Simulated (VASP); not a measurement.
# CdS (P6_3mc) in VASP: single point with PBE

Aim: the single point of CdS with PBE.

All numbers are computed with VASP 6.6.1; they aren't measurements. Logs are shortened: lines on timing, memory, paths and dates and some standing lists are left out, and cuts for length are marked.

**The experiment to reproduce.**

“Isotope dependence of band-gap energy”, 2008, arxiv:0807.2152 quotes, for a bulk crystal of CdS: band gap 2.5809 ± 0.0002 eV.

How close the calculation comes is told below.

## Step 1: The cell of the first run

Symmetry: P6_3mc, No. 186, hexagonal system. Conventional cell: a = 4.197 Å, b = 4.197 Å, c = 6.829 Å, α = 90.00°, β = 90.00°, γ = 120.00°. Cd (site symmetry 3m) has 4 S at 2.57 Å within 3.4 Å. S (site symmetry 3m) has 4 Cd at 2.57 Å within 3.4 Å.

## Step 2: Single point, PBE

The input, INCAR:

```
SYSTEM = CdS
PREC = Accurate
ENCUT = 500
EDIFF = 1E-6
ISMEAR = 0
SIGMA = 0.02
LREAL = .FALSE.
LASPH = .TRUE.
NELM = 120
ALGO = Normal
ISIF = 2
LWAVE = .FALSE.
LCHARG = .TRUE.
GGA = PE
LELF = .TRUE.
LVHAR = .TRUE.
NBANDS = 26
GGA_COMPAT = .FALSE.
```

The input, KPOINTS:

```
regular mesh
0
G
  9 9 4
  0 0 0
```

The input, POSCAR:

```
CdS
1.0
    4.1965609948      0.0000000000      0.0000000000
   -2.0982804974      3.6343284300      0.0000000000
    0.0000000000      0.0000000000      6.8288414089
Cd S
2 2
Direct
    0.3333333333      0.6666666667     -0.0007921977
    0.6666666667      0.3333333333      0.4992078023
    0.3333333333      0.6666666667      0.3757921977
    0.6666666667      0.3333333333      0.8757921977
```

Potentials or basis: VASP PAW PBE potentials, release 64 (Cd, S).

On the command line:

```sh
$ cat potpaw_PBE.64/Cd/POTCAR potpaw_PBE.64/S/POTCAR > POTCAR
$ mpirun -np 1 vasp_std > vasp.out
```

OUTCAR:

```text
SYSTEM = CdS
   PREC = Accurate
   ENCUT = 500
   EDIFF = 1E-6
   ISMEAR = 0
   LREAL = .FALSE.
   LASPH = .TRUE.
   NELM = 120
   ISIF = 2
   GGA = PE

 ion  position               nearest neighbor table
   1  0.333  0.667  0.999-   4 2.57   4 2.57   4 2.57   3 2.57
   2  0.667  0.333  0.499-   3 2.57   3 2.57   3 2.57   4 2.57
   3  0.333  0.667  0.376-   2 2.57   2 2.57   2 2.57   1 2.57
   4  0.667  0.333  0.876-   1 2.57   1 2.57   1 2.57   2 2.57

  LATTYP: Found a hexagonal cell.
 ALAT       =     4.1965609948
 C/A-ratio  =     1.6272470285

  Lattice vectors:

 A1 = (   4.1965609948,   0.0000000000,   0.0000000000)
 A2 = (  -2.0982804974,   3.6343284300,   0.0000000000)
 A3 = (   0.0000000000,   0.0000000000,   6.8288414089)

Analysis of symmetry for initial positions (statically):
=====================================================================
 Subroutine PRICEL returns:
 Original cell was already a primitive cell.

 Routine SETGRP: Setting up the symmetry group for a
 hexagonal supercell.

 Subroutine GETGRP returns: Found 12 space group operations
 (whereof  6 operations were pure point group operations)
 out of a pool of 24 trial point group operations.

The static configuration has the point symmetry C_3v.
 The point group associated with its full space group is C_6v.

Analysis of symmetry for dynamics (positions and initial velocities):
=====================================================================
 Subroutine PRICEL returns:
 Original cell was already a primitive cell.

 Routine SETGRP: Setting up the symmetry group for a
 hexagonal supercell.

 Subroutine GETGRP returns: Found 12 space group operations
 (whereof  6 operations were pure point group operations)
 out of a pool of 24 trial point group operations.

The dynamic configuration has the point symmetry C_3v.
 The point group associated with its full space group is C_6v.

 Subroutine INISYM returns: Found 12 space group operations
 (whereof  6 operations are pure point group operations),
 and found     1 'primitive' translations

----------------------------------------------------------------------------------------

                                     Primitive cell
[... 90 lines left out ...]
   LNONCOLLINEAR =      F non collinear calculations
   LSORBIT =      F    spin-orbit coupling
   LASPH  =      T    aspherical Exc in radial PAW
   ENCUT  =  500.0 eV  36.75 Ry    6.06 a.u.   7.65  7.65 12.45*2*pi/ulx,y,z
   NELM   =    120;   NELMIN=  2; NELMDL= -5     # of ELM steps
   EDIFF  = 0.1E-05   stopping-criterion for ELM
   LREAL  =      F    real-space projection
   EDIFFG = 0.1E-04   stopping-criterion for IOM
   NSW    =      0    number of steps for IOM
   IBRION =     -1    ionic relax: 0-MD 1-quasi-New 2-CG
   NFREE  =      0    steps in history (QN), initial steepest desc. (CG)
   ISIF   =      2    stress and relaxation
   ISYM   =      2    0-nonsym 1-usesym 2-fastsym
   POTIM  = 0.5000    time-step for ionic-motion
   TEBEG  =    0.0;   TEEND  =   0.0 temperature during run
   PSTRESS=    0.0 pullay stress
   NELECT =      36.0000    total number of electrons
   NUPDOWN=      -1.0000    fix difference up-down
   EMIN   =  10.00;   EMAX   =-10.00  energy-range for DOS
   EFERMI =   0.00;   METHOD = LEGACY
   ISMEAR =     0;   SIGMA  =   0.02  broadening in eV -4-tet -1-fermi 0-gaus
   EFERMI_NEDOS =   21; number of points for ismear=-14 and -15
   IALGO  =     38    algorithm
   IMIX   =      4    mixing-type and parameters
     AMIX     =   0.40;   BMIX     =  1.00
     AMIX_MAG =   1.60;   BMIX_MAG =  1.00
  volume/ion in A,a.u.               =      26.04       175.71
  Fermi-wavevector in a.u.,A,eV,Ry     =   1.148914  2.171132 17.959728  1.320003
  Thomas-Fermi vector in A             =   2.285586
   LORBIT       =      0    0 simple, 1 ext, 2 COOP (PROOUT), +10 PAW based schemes
   GGA     = PE    functional components
   LHFCALC =     F    Hartree Fock is set to
   AEXX    =    0.0000 exact exchange contribution
   IVDW    =     0    specifies the selected vdW correction
   LEPSILON=     F    determine dielectric tensor
   LRPA    =     F    only Hartree local field effects (RPA)
 non-spin polarized calculation
 Gauss-broadening in eV      SIGMA  =   0.02
  energy-cutoff  :      500.00
  volume of cell :      104.15
 maximum number of plane-waves:      2677
 NGX is ok and might be reduce to    32
   NGX = 15   NGY = 15   NGZ = 25

 number of electron      36.0000001 magnetization

 Free energy of the ion-electron system (eV)
  ---------------------------------------------------
  ext. energy  EPLUGINS =         0.00000000
  ---------------------------------------------------
  free energy    TOTEN  =       -12.29936807 eV

  energy without entropy =      -12.29936807  energy(sigma->0) =      -12.29936807

 E-fermi :   1.0075     XC(G=0):  -8.9193

 val. band max:        0.9111105942   @ k =   0.0000   0.0000   0.0000
 cond. band min:       2.0243234844   @ k =   0.0000   0.0000   0.0000
 fundamental gap:      1.1132128902
 Fermi energy:         1.0074890921

 k-point     1 :       0.0000    0.0000    0.0000
  band No.  band energies     occupation
      1     -11.1771      2.00000
      2     -10.7895      2.00000
      3      -6.6367      2.00000
      4      -6.6311      2.00000
      5      -6.6311      2.00000
      6      -6.5568      2.00000
[... 685 lines left out ...]
     25      10.1681      0.00000
     26      10.2030      0.00000

 [... further k-points ...]

------------------------ aborting loop because EDIFF is reached ----------------------------------------

  FORCE on cell =-STRESS in cart. coord.  units (eV):
  Direction    XX          YY          ZZ          XY          YZ          ZX
  --------------------------------------------------------------------------------------
  -------------------------------------------------------------------------------------
  Total        0.1794863      0.1794863      0.1819129      0.0000000      0.0000000      0.0000000
  in kB        2.7610690      2.7610690      2.7983965      0.0000000      0.0000000      0.0000000
  external PRESSURE =       2.7735115 kB  Pullay stress =       0.0000000 kB

 VOLUME and BASIS-vectors are now :
 -----------------------------------------------------------------------------
  energy-cutoff  :      500.00
  volume of cell :      104.15
      direct lattice vectors                 reciprocal lattice vectors
     4.196560995  0.000000000  0.000000000     0.238290353  0.137576999  0.000000000
    -2.098280497  3.634328430  0.000000000     0.000000000  0.275153999  0.000000000
     0.000000000  0.000000000  6.828841409     0.000000000  0.000000000  0.146437725

 POSITION                                       TOTAL-FORCE (eV/Angst)
 -----------------------------------------------------------------------------------
     -0.00000      2.42289      6.82343        -0.000000      0.000000      0.000445
      2.09828      1.21144      3.40901         0.000000     -0.000000      0.000445
     -0.00000      2.42289      2.56623        -0.000000      0.000000     -0.000445
      2.09828      1.21144      5.98065         0.000000     -0.000000     -0.000445
 -----------------------------------------------------------------------------------
    total drift:                               -0.000000      0.000000     -0.000536

  FREE ENERGIE OF THE ION-ELECTRON SYSTEM (eV)
  ---------------------------------------------------
  free  energy   TOTEN  =       -12.2993680730 eV

  energy  without entropy=      -12.2993680730  energy(sigma->0) =      -12.29936807
```

OSZICAR:

```text
N       E                     dE             d eps       ncg     rms          rms(c)
DAV:   1     0.238593678346E+03    0.23859E+03   -0.17001E+04  1872   0.122E+03
DAV:   2     0.800883691850E-01   -0.23851E+03   -0.23064E+03  2056   0.309E+02
DAV:   3    -0.132567743652E+02   -0.13337E+02   -0.13255E+02  2240   0.731E+01
DAV:   4    -0.133988533112E+02   -0.14208E+00   -0.14195E+00  2096   0.725E+00
DAV:   5    -0.134010514440E+02   -0.21981E-02   -0.21980E-02  2196   0.912E-01    0.104E+01
DAV:   6    -0.123201929601E+02    0.10809E+01   -0.19463E+00  2446   0.138E+01    0.832E+00
DAV:   7    -0.123017030846E+02    0.18490E-01   -0.66495E-01  1950   0.433E+00    0.396E+00
DAV:   8    -0.123003236608E+02    0.13794E-02   -0.73473E-02  2034   0.264E+00    0.472E-01
DAV:   9    -0.122989083631E+02    0.14153E-02   -0.13067E-02  2072   0.136E+00    0.133E-01
DAV:  10    -0.122992103856E+02   -0.30202E-03   -0.11706E-03  2012   0.315E-01    0.120E-01
DAV:  11    -0.122993742207E+02   -0.16384E-03   -0.25983E-04  2074   0.107E-01    0.796E-02
DAV:  12    -0.122993666816E+02    0.75391E-05   -0.12757E-04  1984   0.796E-02    0.147E-02
DAV:  13    -0.122993672059E+02   -0.52429E-06   -0.16767E-05  2156   0.266E-02    0.898E-03
DAV:  14    -0.122993680730E+02   -0.86717E-06   -0.22200E-06  1640   0.120E-02
   1 F= -.12299368E+02 E0= -.12299368E+02  d E =-.572426E-14
```

stdout:

```text
POSCAR found type information on POSCAR CdS
 POSCAR found :  2 types and       4 ions
 scaLAPACK will be used
 LDA part: xc-table for (Slater+PW92), standard interpolation
 POSCAR, INCAR and KPOINTS ok, starting setup
 FFT: planning ... GRIDC
 FFT: planning ... GRID_SOFT
 FFT: planning ... GRID
 WAVECAR not read
 entering main loop
```

Wall time 61 s (1 thread of Intel Xeon (Emerald Rapids), shared host); peak memory 0.25 GiB.

Results:

- Free energy: -12.2994 eV
- Pressure: 0.3 GPa
- Band gap on the k mesh: 1.11 eV

Levels at points of the mesh, in eV from the valence-band top:
| k point | band 16 | band 17 | band 18 | band 19 | band 20 | band 21 |
| --- | --- | --- | --- | --- | --- | --- |
| (0.00, 0.00, 0.00) | -0.04 | 0.00 | 0.00 | 1.11 | 2.74 | 6.48 |
| (0.00, 0.00, 0.50) | -0.36 | -0.36 | -0.36 | 2.76 | 2.76 | 6.14 |

## Step 3: Against experiment

Step 2. Against the measured gap of CdS, 2.5809 eV (quoted in “Isotope dependence of band-gap energy”, 2008, arxiv:0807.2152), the calculated 1.11 eV is off by -1.47 eV. So large a miss can be the level of theory's own, or it may mean another phase, state or a wrong row. Spin-orbit coupling on Cd is left out. The value is that of PBE, without temperature or zero-point motion. Semilocal functionals fall short of measured gaps as a rule.
